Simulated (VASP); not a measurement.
# Zr6InO16 (a cell with a defect) in VASP: single point with PBE

Aim: the single point of Zr6InO16 (a cell with a defect) with PBE.

All numbers are computed with VASP 6.6.1; they aren't measurements. Logs are shortened: lines on timing, memory, paths and dates and some standing lists are left out, and cuts for length are marked.

### Step 1. The cell of the first run

The cell holds a defect, 23 atoms: a = 7.358 Å, b = 7.358 Å, c = 7.358 Å, α = 121.05°, β = 121.05°, γ = 88.20°.

### Step 2. Single point, PBE, collinear spin

INCAR reads:

```
SYSTEM = Zr6InO16
PREC = Accurate
ENCUT = 520
EDIFF = 1E-6
ISMEAR = -1
SIGMA = 0.01
LREAL = .False.
LASPH = .True.
NELM = 200
ALGO = Normal
ISIF = 2
LWAVE = .False.
LCHARG = .True.
ISPIN = 2
MAGMOM = 0.043 0.043 0.043 0.043 0.043 0.043 0.043 0.043 0.043 0.043 0.043 0.043 0.043 0.043 0.043 0.043 0.043 0.043 0.043 0.043 0.043 0.043 0.043
LORBIT = 11
NUPDOWN = 1.0
LMAXMIX = 4
GGA = PE
LELF = .True.
LVHAR = .True.
NBANDS = 112
NELECT = 185.0
GGA_COMPAT = .False.
```

KPOINTS reads:

```
Automatic mesh
0
Gamma
  1 1 1
  0.25 0.25 0.25
```

POSCAR reads:

```
Zr6InO16
1.0
   -3.6208091400      3.6208091400      5.2841687500
    3.6208091400     -3.6208091400      5.2841687500
    3.6208091400      3.6208091400     -5.2841687500
Zr In O
6 1 16
Direct
   -0.0043004420      0.0029592613     -0.0055117514
    0.0096221661      0.4877144745      0.4690896245
    0.4648211782     -0.0089965332      0.5117816014
    0.4815800790      0.4980161843      0.0136933481
   -0.0145424157     -0.0134013724      0.4899143897
    0.4889892403     -0.0083288813     -0.0059876119
   -0.2544265472      0.3743541789     -0.3733643359
    0.4359042570      0.1044833084      0.2872891002
    0.3259232959      0.6628699432      0.7184939607
    0.8060039422      0.0992449276      0.6559725763
    0.9200587312      0.6585209193      0.3199463035
    0.1397772152      0.3807813572      0.7614314628
    0.1064272811      0.9192085921      0.2507870382
    0.6099952528      0.3689582452      0.2204463061
    0.6577039987      0.9276294386      0.8081565161
    0.3447112340      0.0860463987      0.7241627213
    0.3869152405      0.6614933698      0.2690434547
    0.8478275541      0.1502311323      0.3028341063
    0.9095493628      0.6550588706      0.7265214482
    0.0903666872      0.3243739124      0.2200376958
    0.1440388357      0.9839678081      0.8303976774
    0.5806558770      0.3660809104      0.7756746880
    0.6338615676      0.8107938430      0.1603116811
```

Potentials or basis: VASP PAW PBE potentials, release 64 (Zr_sv, In_d, O).

Launch:

```console
cat potpaw_PBE.64/Zr_sv/POTCAR potpaw_PBE.64/In_d/POTCAR potpaw_PBE.64/O/POTCAR > POTCAR
mpirun -np 1 vasp_std > vasp.out
```

OUTCAR:

```text
SYSTEM = Zr6InO16
   PREC = Accurate
   ENCUT = 520
   EDIFF = 1E-6
   ISMEAR = -1
   LREAL = .False.
   LASPH = .True.
   NELM = 200
   ISIF = 2
   ISPIN = 2
   LORBIT = 11
   NUPDOWN = 1.0
   GGA = PE
   NELECT = 185.0

 ion  position               nearest neighbor table
   1  0.996  0.003  0.994-  20 1.92  21 1.96  15 2.04  13 2.05  19 2.11  10 2.61   8 2.64  18 2.73
                             2 3.43   5 3.61   6 3.63   3 3.63   3 3.64   6 3.73   5 3.75   7 3.82
   2  0.010  0.488  0.469-   9 1.95  11 1.96  20 1.99  19 2.15  18 2.15  14 2.39  12 2.40   7 3.04
                             1 3.43   5 3.60   6 3.62   4 3.63   4 3.67   6 3.76   5 3.78   1 3.82
   3  0.465  0.991  0.512-  17 1.99  16 1.99   8 2.13  10 2.14  13 2.18  15 2.19  22 2.24   7 3.01
                             5 3.45   6 3.46   4 3.59   1 3.63   1 3.64   4 3.65
   4  0.482  0.498  0.014-  22 2.01  14 2.01  23 2.02  12 2.05  17 2.10  16 2.46  11 2.62   9 2.75
                             3 3.59   2 3.63   3 3.65   6 3.65   5 3.66   2 3.67   5 3.71   6 3.71
   5  0.985  0.987  0.490-  11 1.99  10 2.12  18 2.14  16 2.15  21 2.16  23 2.18  13 2.20  12 2.36
                             7 3.29   3 3.45   2 3.60   6 3.61   1 3.61   6 3.63   4 3.66   4 3.71
   6  0.489  0.992  0.994-   9 2.00   8 2.12  23 2.16  21 2.16  15 2.16  16 2.18  18 2.18  14 2.27
                             7 3.30   3 3.46   5 3.61   2 3.62   1 3.63   5 3.63   4 3.65   4 3.71
   7  0.746  0.374  0.627-  19 1.98  22 2.03  10 2.15   8 2.16  12 2.53  18 2.58  14 2.60   3 3.01
                             2 3.04   5 3.29   6 3.30   1 3.82   4 3.95
   8  0.436  0.104  0.287-   6 2.12   3 2.13   7 2.16   1 2.64
   9  0.326  0.663  0.718-   2 1.95   6 2.00   4 2.75
  10  0.806  0.099  0.656-   5 2.12   3 2.14   7 2.15   1 2.61
  11  0.920  0.659  0.320-   2 1.96   5 1.99   4 2.62
  12  0.140  0.381  0.761-   4 2.05   5 2.36   2 2.40   7 2.53
  13  0.106  0.919  0.251-   1 2.05   3 2.18   5 2.20
  14  0.610  0.369  0.220-   4 2.01   6 2.27   2 2.39   7 2.60
  15  0.658  0.928  0.808-   1 2.04   6 2.16   3 2.19
  16  0.345  0.086  0.724-   3 1.99   5 2.15   6 2.18   4 2.46
  17  0.387  0.661  0.269-   3 1.99   4 2.10
  18  0.848  0.150  0.303-   5 2.14   2 2.15   6 2.18   7 2.58   1 2.73
  19  0.910  0.655  0.727-   7 1.98   1 2.11   2 2.15
  20  0.090  0.324  0.220-   1 1.92   2 1.99
  21  0.144  0.984  0.830-   1 1.96   5 2.16   6 2.16
  22  0.581  0.366  0.776-   4 2.01   7 2.03   3 2.24
  23  0.634  0.811  0.160-   4 2.02   6 2.16   5 2.18

  LATTYP: Found a body centered tetragonal cell.
 ALAT       =     7.2416182800
 C/A-ratio  =     1.4593889227

  Lattice vectors:

 A1 = (  -3.6208091400,   3.6208091400,   5.2841687500)
 A2 = (   3.6208091400,  -3.6208091400,   5.2841687500)
 A3 = (   3.6208091400,   3.6208091400,  -5.2841687500)

Analysis of symmetry for initial positions (statically):
=====================================================================
 Subroutine PRICEL returns:
 Original cell was already a primitive cell.

 Routine SETGRP: Setting up the symmetry group for a
 body centered tetragonal supercell.

 Subroutine GETGRP returns: Found  1 space group operations
 (whereof  1 operations were pure point group operations)
 out of a pool of 16 trial point group operations.

The static configuration has the point symmetry C_1 .

Analysis of symmetry for dynamics (positions and initial velocities):
=====================================================================
 Subroutine PRICEL returns:
 Original cell was already a primitive cell.

 Routine SETGRP: Setting up the symmetry group for a
 body centered tetragonal supercell.

 Subroutine GETGRP returns: Found  1 space group operations
 (whereof  1 operations were pure point group operations)
 out of a pool of 16 trial point group operations.

The dynamic configuration has the point symmetry C_1 .

Analysis of structural, dynamic, and magnetic symmetry:
=====================================================================
 Subroutine PRICEL returns:
 Original cell was already a primitive cell.

 Routine SETGRP: Setting up the symmetry group for a
 body centered tetragonal supercell.

 Subroutine GETGRP returns: Found  1 space group operations
 (whereof  1 operations were pure point group operations)
 out of a pool of 16 trial point group operations.

The overall configuration has the point symmetry C_1 .

 Subroutine INISYM returns: Found  1 space group operations
 (whereof  1 operations are pure point group operations),
[... 103 lines left out ...]
   NGXF,Y,Z  is equivalent  to a cutoff of  25.30, 25.30, 25.30 a.u.
 SYSTEM =  Zr6InO16
   PREC   = accura    normal or accurate (medium, high low for compatibility)
   ISTART =      0    job   : 0-new  1-cont  2-samecut
   ICHARG =      2    charge: 1-file 2-atom 10-const
   ISPIN  =      2    spin polarized calculation?
   LNONCOLLINEAR =      F non collinear calculations
   LSORBIT =      F    spin-orbit coupling
   LASPH  =      T    aspherical Exc in radial PAW
   ENCUT  =  520.0 eV  38.22 Ry    6.18 a.u.  13.68 13.68 13.68*2*pi/ulx,y,z
   NELM   =    200;   NELMIN=  2; NELMDL= -5     # of ELM steps
   EDIFF  = 0.1E-05   stopping-criterion for ELM
   LREAL  =      F    real-space projection
   EDIFFG = 0.1E-04   stopping-criterion for IOM
   NSW    =      0    number of steps for IOM
   IBRION =     -1    ionic relax: 0-MD 1-quasi-New 2-CG
   NFREE  =      0    steps in history (QN), initial steepest desc. (CG)
   ISIF   =      2    stress and relaxation
   ISYM   =      2    0-nonsym 1-usesym 2-fastsym
   POTIM  = 0.5000    time-step for ionic-motion
   TEBEG  =    0.0;   TEEND  =   0.0 temperature during run
   PSTRESS=    0.0 pullay stress
   NELECT =     185.0000    total number of electrons
   NUPDOWN=       1.0000    fix difference up-down
   EMIN   =  10.00;   EMAX   =-10.00  energy-range for DOS
   EFERMI =   0.00;   METHOD = LEGACY
   ISMEAR =    -1;   SIGMA  =   0.01  broadening in eV -4-tet -1-fermi 0-gaus
   EFERMI_NEDOS =   21; number of points for ismear=-14 and -15
   IALGO  =     38    algorithm
   IMIX   =      4    mixing-type and parameters
     AMIX     =   0.40;   BMIX     =  1.00
     AMIX_MAG =   1.60;   BMIX_MAG =  1.00
  volume/ion in A,a.u.               =      12.05        81.30
  Fermi-wavevector in a.u.,A,eV,Ry     =   1.430813  2.703844 27.854184  2.047225
  Thomas-Fermi vector in A             =   2.550617
   LORBIT       =     11    0 simple, 1 ext, 2 COOP (PROOUT), +10 PAW based schemes
   GGA     = PE    functional components
   LHFCALC =     F    Hartree Fock is set to
   AEXX    =    0.0000 exact exchange contribution
   IVDW    =     0    specifies the selected vdW correction
   LEPSILON=     F    determine dielectric tensor
   LRPA    =     F    only Hartree local field effects (RPA)
 spin polarized calculation
  energy-cutoff  :      520.00
  volume of cell :      277.11
 maximum number of plane-waves:      7420
 NGX is ok and might be reduce to    54
   NGX = 27   NGY = 27   NGZ = 27

 number of electron     184.9999999 magnetization       1.0000000

 Free energy of the ion-electron system (eV)
  ---------------------------------------------------
  ext. energy  EPLUGINS =         0.00000000
  ---------------------------------------------------
  free energy    TOTEN  =      -169.75771492 eV

  energy without entropy =     -169.75766888  energy(sigma->0) =     -169.75769190

 E-fermi :   5.1084     XC(G=0): -11.1180

 val. band max:        5.0252354187   @ k =   0.2500   0.2500   0.2500
 cond. band min:       5.1914469307   @ k =   0.2500   0.2500   0.2500
 fundamental gap:      0.1662115120
 Fermi energy:         5.3241552647

 spin component 1

 k-point     1 :       0.2500    0.2500    0.2500
  band No.  band energies     occupation
      1     -42.3975      1.00000
      2     -42.3791      1.00000
      3     -42.3403      1.00000
      4     -42.3034      1.00000
      5     -42.1340      1.00000
      6     -42.0749      1.00000
[... 96 lines left out ...]
    103      10.6127      0.00000
    104      10.7526      0.00000
 Fermi energy:         5.1083774783

 spin component 2

 k-point     1 :       0.2500    0.2500    0.2500
  band No.  band energies     occupation
      1     -42.4024      1.00000
      2     -42.3871      1.00000
      3     -42.3429      1.00000
      4     -42.3109      1.00000
      5     -42.1362      1.00000
      6     -42.0770      1.00000
[... 96 lines left out ...]
    103      10.6370      0.00000
    104      10.7710      0.00000
 [bands above 104 left out]

------------------------ aborting loop because EDIFF is reached ----------------------------------------

  FORCE on cell =-STRESS in cart. coord.  units (eV):
  Direction    XX          YY          ZZ          XY          YZ          ZX
  --------------------------------------------------------------------------------------
  -------------------------------------------------------------------------------------
  Total       72.9545182     63.0033407     66.0142591     -0.4339962     -0.5296552     -0.5809623
  in kB      421.8080274    364.2723646    381.6808762     -2.5092767     -3.0623575     -3.3590048
  external PRESSURE =     389.2537561 kB  Pullay stress =       0.0000000 kB

 VOLUME and BASIS-vectors are now :
 -----------------------------------------------------------------------------
  energy-cutoff  :      520.00
  volume of cell :      277.11
      direct lattice vectors                 reciprocal lattice vectors
    -3.620809140  3.620809140  5.284168750     0.000000000  0.138090681  0.094622262
     3.620809140 -3.620809140  5.284168750     0.138090681  0.000000000  0.094622262
     3.620809140  3.620809140 -5.284168750     0.138090681  0.138090681  0.000000000

 POSITION                                       TOTAL-FORCE (eV/Angst)
 -----------------------------------------------------------------------------------
      0.00633      7.19538      0.02204        -0.068836      0.017488     -0.051614
      3.42956     -0.03260      0.14926         0.011451      0.016751     -0.071293
      3.75827     -0.05214      4.98848         0.015115     -0.019779      0.030662
      0.10909     -0.00993      5.10399        -0.016807      0.019876     -0.000879
      1.77802      1.76976      7.83189        -0.018320      0.024721      0.013038
      5.41924      1.77901      2.57153         0.018744     -0.000208      0.016503
[... 15 lines left out ...]
      2.03163      3.58551      0.90392         0.010972      0.000837     -0.025584
      1.22110     -0.06018      6.78669         0.020315     -0.009249      0.024723
 -----------------------------------------------------------------------------------
    total drift:                                0.000330     -0.000043      0.000245

  FREE ENERGIE OF THE ION-ELECTRON SYSTEM (eV)
  ---------------------------------------------------
  free  energy   TOTEN  =      -169.7577149168 eV

  energy  without entropy=     -169.7576688826  energy(sigma->0) =     -169.75769190

 total charge

# of ion       s       p       d       tot
------------------------------------------
    1        2.220   6.080   1.715  10.014
    2        2.223   6.089   1.687   9.999
    3        2.211   6.085   1.633   9.929
    4        2.210   6.071   1.625   9.907
    5        2.198   6.082   1.559   9.839
    6        2.196   6.084   1.545   9.825
[... 15 lines left out ...]
   22        1.575   3.548   0.000   5.123
   23        1.576   3.569   0.000   5.145
--------------------------------------------------
tot         39.215  93.842  19.844 152.902

 magnetization (x)

# of ion       s       p       d       tot
------------------------------------------
    1        0.000   0.002  -0.007  -0.005
    2       -0.000  -0.000  -0.003  -0.004
    3       -0.001  -0.000  -0.018  -0.019
    4       -0.001  -0.000  -0.012  -0.013
    5       -0.001   0.001  -0.006  -0.005
    6       -0.000   0.001  -0.005  -0.005
[... 15 lines left out ...]
   22       -0.000   0.002   0.000   0.002
   23        0.000   0.017   0.000   0.017
--------------------------------------------------
tot          0.008   0.892  -0.050   0.850
```

Run time: 4.2 min. Hardware: 1 thread of Intel Xeon 8259CL, shared host; peak memory 0.57 GiB.

Results:

```yaml
Free_energy: -169.7577 eV
Largest_force: 0.088 eV/Å
Net_moment: 1.00 μB per cell
Site_moments: Zr -0.01, -0.00, -0.02 (each value once); In -0.00; O +0.01, +0.14, +0.09, +0.07, +0.00, +0.29, +0.12, +0.02 (each value once) μB
Valence_electrons_inside_the_program's_atomic_spheres: Zr 10.01, 10.00, 9.93, 9.91, 9.84, 9.82; In 11.54; O 5.11, 5.13, 5.14, 5.06, 5.10, 5.09, 5.17, 5.03, 5.12, 5.16 (each value once)
```

Forces in eV/Å, atoms in the order of the input:
```
Zr  -0.069  0.017 -0.052
Zr   0.011  0.017 -0.071
Zr   0.015 -0.020  0.031
Zr  -0.017  0.020 -0.001
Zr  -0.018  0.025  0.013
Zr   0.019  0.000  0.017
In   0.006  0.013  0.031
O   -0.012 -0.035 -0.027
O   -0.013  0.010  0.025
O   -0.014  0.039 -0.019
O    0.002 -0.040  0.004
O    0.016 -0.033 -0.010
O    0.002  0.005 -0.017
O   -0.014  0.028 -0.018
O    0.005 -0.012 -0.008
O    0.026 -0.014 -0.031
O   -0.035  0.000 -0.036
O    0.008  0.008  0.000
O    0.034 -0.011  0.065
O    0.037 -0.002  0.062
O   -0.022 -0.004  0.044
O    0.011  0.001 -0.026
O    0.020 -0.009  0.025
```

Caveat: the k points lie up to 1.05 Å⁻¹ apart, too coarse for converged energies, forces and pressures; the cell carries a net charge on a neutralising background, which shifts energy and pressure; the cell is charged against a uniform background, so pressure and absolute levels hang on convention; spin-orbit coupling is left out, which moves the levels of the heavy elements; the total moment is fixed, so each spin has its own Fermi level and the state may be an excited one.
